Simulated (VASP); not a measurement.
A run of VASP 6.6.1 is set up as follows.

INCAR

```
ALGO = Normal
EDIFF = 1E-6
ENCUT = 520
GGA = RP
ISIF = 2
ISMEAR = 0
ISPIN = 2
LASPH = T
LCHARG = F
LMAXMIX = 4
LORBIT = 11
LREAL = F
LWAVE = F
MAGMOM = 0 0 2 3
NBANDS = 32
NELM = 150
PREC = Accurate
SIGMA = 0.1
```

KPOINTS

```
k-points
0
Gamma
  7 7 7
```

POSCAR

```
CrCoPt2
1.0
    3.8190000000      0.0000000000      0.0000000000
    0.0000000000      3.8190000000      0.0000000000
    0.0000000000      0.0000000000      3.7460000000
Pt Co Cr
2 1 1
Cartesian
    1.9095000000      0.0000000000      1.8730000000
    0.0000000000      1.9095000000      1.8730000000
    1.9095000000      1.9095000000      0.0000000000
    0.0000000000      0.0000000000      0.0000000000
```

Potentials or basis: VASP PAW PBE potentials, release 64 (Pt, Co, Cr_pv).

Run with:

```bash
$ cat potpaw_PBE.64/Pt/POTCAR potpaw_PBE.64/Co/POTCAR potpaw_PBE.64/Cr_pv/POTCAR > POTCAR
$ mpirun -np 1 vasp_std > vasp.out
```

Task: Estimate the pressure.

Result: 4.0 GPa.

Task: Estimate the site moments.

Result: Pt +0.04; Co +0.84; Cr +2.32 μB.

Stress tensor (GPa, compression positive):
```
3.34 0.00 0.00
0.00 3.34 0.00
0.00 0.00 5.30
```

Caveat: the PAW data sets were made with another functional, which shifts forces and pressure a little. The run has no spin-orbit coupling, so splittings on Pt are missing.

The RPBE single point behind this (4 atoms in its input) needed 6.2 min (wall time) on one MPI rank of Intel Xeon Platinum 8488C (Sapphire Rapids). The host was shared, so the time is rough.
